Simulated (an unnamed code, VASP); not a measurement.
# La3In in two plane-wave programs, part 2 of 2

Wanted: the spread between two codes on one cell, functional and k mesh. The cell is taken from a series of VASP runs on this material, whose earlier steps may have relaxed, scaled or displaced it; both programs get it as it stands.

VASP 6.6.1 and the unnamed code.

So far: The starting structure; VASP: relaxation of cell and atoms, PBEsol, spin-orbit coupling.

## 3. The unnamed code: relaxation of cell and atoms, PBEsol, spin-orbit coupling

Level of this step: the unnamed code beside VASP: Kohn-Sham DFT, plane waves, PBEsol, spin-orbit coupling (unnamed code).

The unnamed code runs on its fully relativistic PAW (standard-fr) files.

The same cell, functional, mesh and smearing now go to the unnamed code, which takes its cutoff from its data sets.

input.yaml

```yaml
crystal:
  lattice:
    - [4.9604490444, 0.0, 0.0]
    - [0.0, 4.9604490444, 0.0]
    - [0.0, 0.0, 4.9604490444]
  atoms:
    - { symbol: La, position: [0.5, 0.5, 0.0] }
    - { symbol: La, position: [0.5, 0.0, 0.5] }
    - { symbol: La, position: [0.0, 0.5, 0.5] }
    - { symbol: In, position: [0.0, 0.0, 0.0] }
hamiltonian:
  xc: pbesol
  pseudopotentials: { kind: paw_fr }
magnetization:
  noncollinear: true
  spin_orbit: true
kpoints:
  mp_grid: { grid: [6, 6, 6] }
scf:
  occupations: { method: methfessel_paxton, width: 0.15 }
relax:
  f_tol: 0.01
  max_steps: 60
  cell: { stress_tol: 0.05 }
output:
  forces: true
  stress: true
  write_density: true
  write_potential: true
  elf: true
  volumetric_format: npy
```

Launch:

```console
$ dft run input.yaml --threads 4 --pin off --max-ram 9216MiB --backend cpu --events-out ev --progress --plain --runs-dir out
```

Numbers of over 12 decimals in the logs are rounded to 6 here.

Output:

```text
Engine: dft, aarch64-unknown-linux-gnu
Pseudopotentials: kind: paw_fr
Pseudopotential: La, paw_fr, valence charge 11, recommended cutoff 420 eV (normal), La.paw#standard-fr
Pseudopotential: In, paw_fr, valence charge 13, recommended cutoff 420 eV (normal), In.paw#standard-fr
Functional definition: PBEsol
  exchange = pbesol_x
  correlation = pbesol_c
non-collinear run that drives no moment, with spin-orbit: no starting moment large enough to seed its density (crystal.atoms[].spin), no starting occupations that ask for one, no magnetisation constraint and no magnetic field, so the semilocal B_xc is pinned to zero
Crystal: 4 atoms, lattice volume = 122.057 Å³
Basis set: ecut = 420 eV, 2373 PW (Γ), exchange–correlation on 72×72×72 points (8 copies of the dense FFT grid, shifted against one another)
Bands: 56, of which v1, the nominal top of the filled ones, is band 46 counted from 1 (45 counted from 0)
Symmetry: 48 space group operations + 48 with time reversal
Magnetic group: BNS 221.93 (UNI 1595), of the structure as read, at distance tolerance 5.0e-5 Å
k-points: 20 of 216
Projection manifold: j_resolved (fully-relativistic pseudo-atomic orbitals)
Non-local potential: La, projectors of the file, l = 0: 3, l = 1: 4, l = 2: 4, l = 3: 6
Non-local potential: In, projectors of the file, l = 0: 2, l = 1: 4, l = 2: 4, l = 3: 4
PAW form: soft (Blöchl's): semilocal exchange-correlation on the pseudo side does not see the compensation charge
PAW frozen core: La, regenerated for the run's functional, and the local potential with it (the file was generated under x = pbe(κ = 0.804, μ = 0.219515), c = pbe(β = 0.066725))
PAW frozen core: In, regenerated for the run's functional, and the local potential with it (the file was generated under x = pbe(κ = 0.804, μ = 0.219515), c = pbe(β = 0.066725))
PAW one-centre angular grid: La, 590 points (default); XC on 64 Gauss nodes
PAW one-centre angular grid: In, 590 points (default); XC on 64 Gauss nodes
Initial density: superposition of atomic densities (chi_scale 0.1, normalization cell, long waves kept (reshape's long-wave potential 0.00 eV rms))
Initial wavefunctions: pseudopotential atomic-orbital guess
Functional: x = pbesol(κ = 0.804, μ = 0.123457), c = pbesol(β = 0.046)
SCF iter   1: F=—  HF=-24030.303032 eV  |F-HF|=—  |Δ(HF+E_count)|=         —  Δρ=4.66e-2  dr2=7.77e0  dr2_m=0.00e0 (ungated)  ethr=3.10e-3  |M|=0.00e0 ∫|m|=0.00e0 μB  |m|>n=0.0e0 m-floor=0.0e0 τ_xc=0.0e0  β_m=0.30  ⟨swp⟩=4.6  Hψ=3226  notcnv=0
preconditioner: auto → Kerker (q_TF=auto, 2.319 Å⁻¹)  [metal: Δε(μ)=0.023 eV  Ē_g=11.079 eV  σ=0.150 eV  W_gap=0.13  n_scr=26 (ndim 8)  ℏωp=21.3 eV  f_vac=0.000  D(μ)=7.66/eV (n_scr^D=80)]
spin=Noncollinear: Kerker preconditioning applied to the charge; magnetization (m_x, m_y, m_z) channels mix plain (no charge-response kernel on spin).
SCF iter   2: F=—  HF=-24029.118431 eV  |F-HF|=—  |Δ(HF+E_count)|=    1.18e0  S|Δr|=    0.00e0  Δρ=3.04e-2  dr2=3.68e0  dr2_m=0.00e0 (ungated)  ethr=3.10e-3  |M|=0.00e0 ∫|m|=0.00e0 μB  |m|>n=0.0e0 m-floor=0.0e0 τ_xc=0.0e0  β_m=0.57  ⟨swp⟩=2.8  Hψ=995  notcnv=0  defer=30
SCF iter   3: F=—  HF=-24028.105988 eV  |F-HF|=—  |Δ(HF+E_count)|=    1.01e0  S|Δr|=    0.00e0  Δρ=7.30e-3  dr2=1.87e-1  dr2_m=0.00e0 (ungated)  ethr=3.10e-3  |M|=0.00e0 ∫|m|=0.00e0 μB  |m|>n=0.0e0 m-floor=0.0e0 τ_xc=0.0e0  β_m=0.69  ⟨swp⟩=3.5  Hψ=936  notcnv=0  defer=36
SCF iter   4: F=—  HF=-24028.051643 eV  |F-HF|=—  |Δ(HF+E_count)|=   5.43e-2  S|Δr|=    0.00e0  Δρ=1.64e-3  dr2=3.71e-3  dr2_m=0.00e0 (ungated)  ethr=4.07e-4  |M|=0.00e0 ∫|m|=0.00e0 μB  |m|>n=0.0e0 m-floor=0.0e0 τ_xc=0.0e0  β_m=0.84  ⟨swp⟩=2.6  Hψ=897  notcnv=0  defer=28
SCF iter   5: F=—  HF=-24028.051003 eV  |F-HF|=—  |Δ(HF+E_count)|=   6.40e-4  S|Δr|=    0.00e0  Δρ=4.52e-4  dr2=3.35e-4  dr2_m=0.00e0 (ungated)  ethr=8.06e-6  |M|=0.00e0 ∫|m|=0.00e0 μB  |m|>n=0.0e0 m-floor=0.0e0 τ_xc=0.0e0  β_m=0.92  ⟨swp⟩=2.0  Hψ=685  notcnv=0  defer=28
SCF iter   6: F=—  HF=-24028.050921 eV  |F-HF|=—  |Δ(HF+E_count)|=   8.15e-5  S|Δr|=    0.00e0  Δρ=8.32e-5  dr2=1.40e-5  dr2_m=0.00e0 (ungated)  ethr=7.28e-7  |M|=0.00e0 ∫|m|=0.00e0 μB  |m|>n=0.0e0 m-floor=0.0e0 τ_xc=0.0e0  β_m=0.96  ⟨swp⟩=2.5  Hψ=816  notcnv=0  defer=28
SCF iter   7: F=—  HF=-24028.050966 eV  |F-HF|=—  |Δ(HF+E_count)|=   4.54e-5  S|Δr|=    0.00e0  Δρ=2.04e-5  dr2=6.88e-7  dr2_m=0.00e0 (ungated)  ethr=3.05e-8  |M|=0.00e0 ∫|m|=0.00e0 μB  |m|>n=0.0e0 m-floor=0.0e0 τ_xc=0.0e0  β_m=0.94  ⟨swp⟩=2.1  Hψ=981  notcnv=0  defer=28
SCF iter   8: F=-24028.050966 eV  HF=-24028.050966 eV  |F-HF|=2.39e-9  |Δ(HF+E_count)|=   1.52e-7  S|Δr|=    0.00e0  Δρ=3.45e-6  dr2=1.66e-8  dr2_m=0.00e0 (ungated)  ethr=2.17e-10  |M|=0.00e0 ∫|m|=0.00e0 μB  |m|>n=0.0e0 m-floor=0.0e0 τ_xc=0.0e0  ⟨swp⟩=9.1  Hψ=4032  notcnv=0
SCF 1 converged in 8 iterations: F = -24028.050966 eV  dr2 = 1.66e-8
  greatest PAW one-centre occupation: 0.979 electrons in one spin orbital (limit 2), on the In atom at site 3 (counted from 0), in its partial waves of l = 2
relax step   1: F+E_penalty+E_count = -24028.05096633 eV  Δ(F+E_penalty+E_count) = +0.000e0 eV  max|allowed force component| = 8.242e-30 eV/Å  Δτ_max = 0.0000 Å  P = +0.054 GPa  Ω = 122.057 Å³  (8 SCF iters, dr2 threshold 1.00e-7 eV, accepted)
[...]
relax step   2: F+E_penalty+E_count = -24028.05097940 eV  Δ(F+E_penalty+E_count) = -1.307e-5 eV  max|allowed force component| = 2.630e-30 eV/Å  Δτ_max = 0.0000 Å  P = -0.010 GPa  Ω = 122.232 Å³  energy of the carried Pulay correction = -1.068e-5 eV  (5 SCF iters, dr2 threshold 7.23e-9 eV, accepted)
[...]
relax step   3: F+E_penalty+E_count = -24028.05099709 eV  Δ(F+E_penalty+E_count) = -1.769e-5 eV  max|allowed force component| = 7.757e-30 eV/Å  Δτ_max = 0.0000 Å  P = -0.010 GPa  Ω = 122.232 Å³  stress off target by 1.04e-2 GPa  SCF on the basis re-selected at this cell (its energy is not comparable with the rows above)  (4 SCF iters)
basis re-selected at this cell: Δ(F+E_penalty+E_count) = -1.769e-5 eV, ΔP = -0.000 GPa vs the last step (what re-selecting the basis moved, of the pressure what is left beyond the Pulay correction that the steps carried, after the strain that the cell walked since its last selection, with what the two solves' SCF thresholds leave and, on support functions, any second-order correction that the steps lacked; it is no m [...]
SCF converged after 4 iterations
Stability not checked: this state was not tested for a lower state beside it, because cold or Methfessel-Paxton smearing, or corrected tetrahedra, fill the levels in a way that the test cannot read (fill_not_monotonic; see scf.lower_state_search)
Magnetization: |M| = 0.0000 μB,  M = (+0.0000, +0.0000, +0.0000) μB
Absolute magnetization: 0.0000 μB (∫|m|)
  site 0: m = (+0.0000, +0.0000, +0.0000) μB, |m| = 0.0000 μB  (R = 1.45 Å)
  site 1: m = (+0.0000, +0.0000, +0.0000) μB, |m| = 0.0000 μB  (R = 1.45 Å)
  site 2: m = (+0.0000, +0.0000, +0.0000) μB, |m| = 0.0000 μB  (R = 1.45 Å)
  site 3: m = (+0.0000, +0.0000, +0.0000) μB, |m| = 0.0000 μB  (R = 1.45 Å)
Free energy (F): -24028.050997 eV
Harris-Foulkes:  -24028.050997 eV  (|F-HF|=1.46e-11)
Internal energy: -24028.051306 eV  (E = F + TS)
E sigma→0 (E₀):  -24028.051074 eV
Entropy (-TS):   0.000309 eV (0.077 meV/atom)
Fermi energy:    12.148313 eV
--- Per-component energies (eV) ---
  E_band       = -86.057803
  E_kinetic    = 828.117463
  E_local      = -2006.428269  (includes V_loc(G=0)·N_el)
  E_nonlocal   = 655.537994
  E_hartree    = 738.712253
  E_xc         = -631.808635
  E_vxc        = -545.912981  (∫ρ·V_xc dr)
  E_paw        = -20084.476925  (= ΣΔE_a)
  E_vpaw       = -494.796435  (= ΣTr[D̂ρ^β])
  E_aug_tail   = 0.000025  (compensation charges beyond the density's cutoff)
  E_ewald      = -3528.455470
  E_core_change = 0.750258  (= ΣΔE_core)
  E_smearing   = 0.000309  (= −TS)
  E_closure    = -0.000000  (closes the sum)
  Σ components = -24028.050997   (vs F -24028.050997, Δ=0.00e0)
--- Forces (eV/Å), atoms counted from 1 ---
  atom   1  La     0.00000000    -0.00000000    -0.00000000
  atom   2  La     0.00000000     0.00000000     0.00000000
  atom   3  La     0.00000000     0.00000000    -0.00000000
  atom   4  In     0.00000000    -0.00000000     0.00000000
  max |Σ_I F_I| component: 2.79e-29 eV/Å
--- Stress (GPa, compression-positive) ---
       -0.010402      -0.000000       0.000000
       -0.000000      -0.010402       0.000000
        0.000000       0.000000      -0.010402
  P = ⅓ Tr σ = -0.0104 GPa (-0.104 kbar)
--- Band table (eV; the first three rows and the last of 20) ---
  k-point 0: bands = [... 42 lower, 11.2162, 11.2162, 11.2186, 11.2186, 11.2186, 11.2186, 12.8866, 12.8866, ... 6 higher]
  k-point 1: bands = [... 42 lower, 11.2942, 11.2942, 11.3388, 11.3388, 11.4831, 11.4831, 12.8316, 12.8316, ... 6 higher]
  k-point 2: bands = [... 42 lower, 11.4314, 11.4314, 11.4835, 11.4835, 12.2232, 12.2232, 13.0859, 13.0859, ... 6 higher]
  k-point 19: bands = [... 42 lower, 12.5281, 12.5281, 12.5336, 12.5336, 12.5336, 12.5336, 13.4727, 13.4727, ... 6 higher]
--- Relaxed structure (2 steps of the walk, 2 accepted, 1 SCFs on fresh bases) ---
  F+E_penalty+E_count = -24028.05099709 eV   max|allowed force component| = 7.757e-30 eV/Å   (the final SCF, on the basis selected at the relaxed cell)
  cell:  # Å, volume = 122.2323 Å³
    - [4.962822, 0, 0.0]
    - [0, 4.962822, 0]
    - [0.0, 0, 4.962822]
  atoms:
    - { symbol: La, position: [0.500000, 0.500000, 0] }
    - { symbol: La, position: [0.500000, 0, 0.500000] }
    - { symbol: La, position: [0, 0.500000, 0.500000] }
    - { symbol: In, position: [0, 0, 0] }
```

It took 47 s on 4 threads of Arm Neoverse N1, shared host; peak memory 1.1 GiB; 3 min of CPU time.

## 4. Side by side

Known differences besides the potentials themselves: spin-orbit coupling enters by fully relativistic files in the unnamed code and inside the spheres in VASP; both relaxations stop at a tolerance, which leaves soft axes loose, and VASP keeps its plane-wave basis; the cutoff is 420 eV in the unnamed code and 450 eV in VASP; the unnamed code makes its cores anew for this functional, VASP keeps those of its PBE data sets; the unnamed code adds a Pulay correction to the stress that steers its cell, VASP none. Total energies have different zeros and are not compared.

The two programs side by side:

```
                                         quantity  unnamed   VASP  difference
                                      volume (Å³)  122.23  122.06     +0.14 %
edge a after relaxation, in the typed setting (Å)   4.963   4.960     +0.05 %
```

The walks stopped with -0.01 GPa left in the unnamed code and 0.01 GPa in VASP; each walk ends within a tolerance, so the volume difference is uncertain by about these residues over the bulk modulus, most in soft cells.

## 5. Results

```
difference in volume (relaxation of cell and atoms, PBEsol, spin-orbit coupling) : 0.14 %
```

What this shows: The difference in volume is 0.14 % (relaxation of cell and atoms, PBEsol, spin-orbit coupling), within the 1.2 % picked in this series as the mark of a large difference, as far as the stopping tolerances let one tell. 1 further run of this series is not shown here. How closely two codes agree says nothing of how well the functional describes the real material.

[Lines on the potential files, build, host, timing and source positions are cut from VASP's logs without a mark.]

[Logs are printed without paths, hosts, clocks, repeated set-up lines and the standing remarks that a program may print on its own settings, such as how far it seeks lower states.]

[Hosts, paths, dates, database ids (printed as entryN), source tags and the programs' standing remarks are cut or masked in the printed files.]
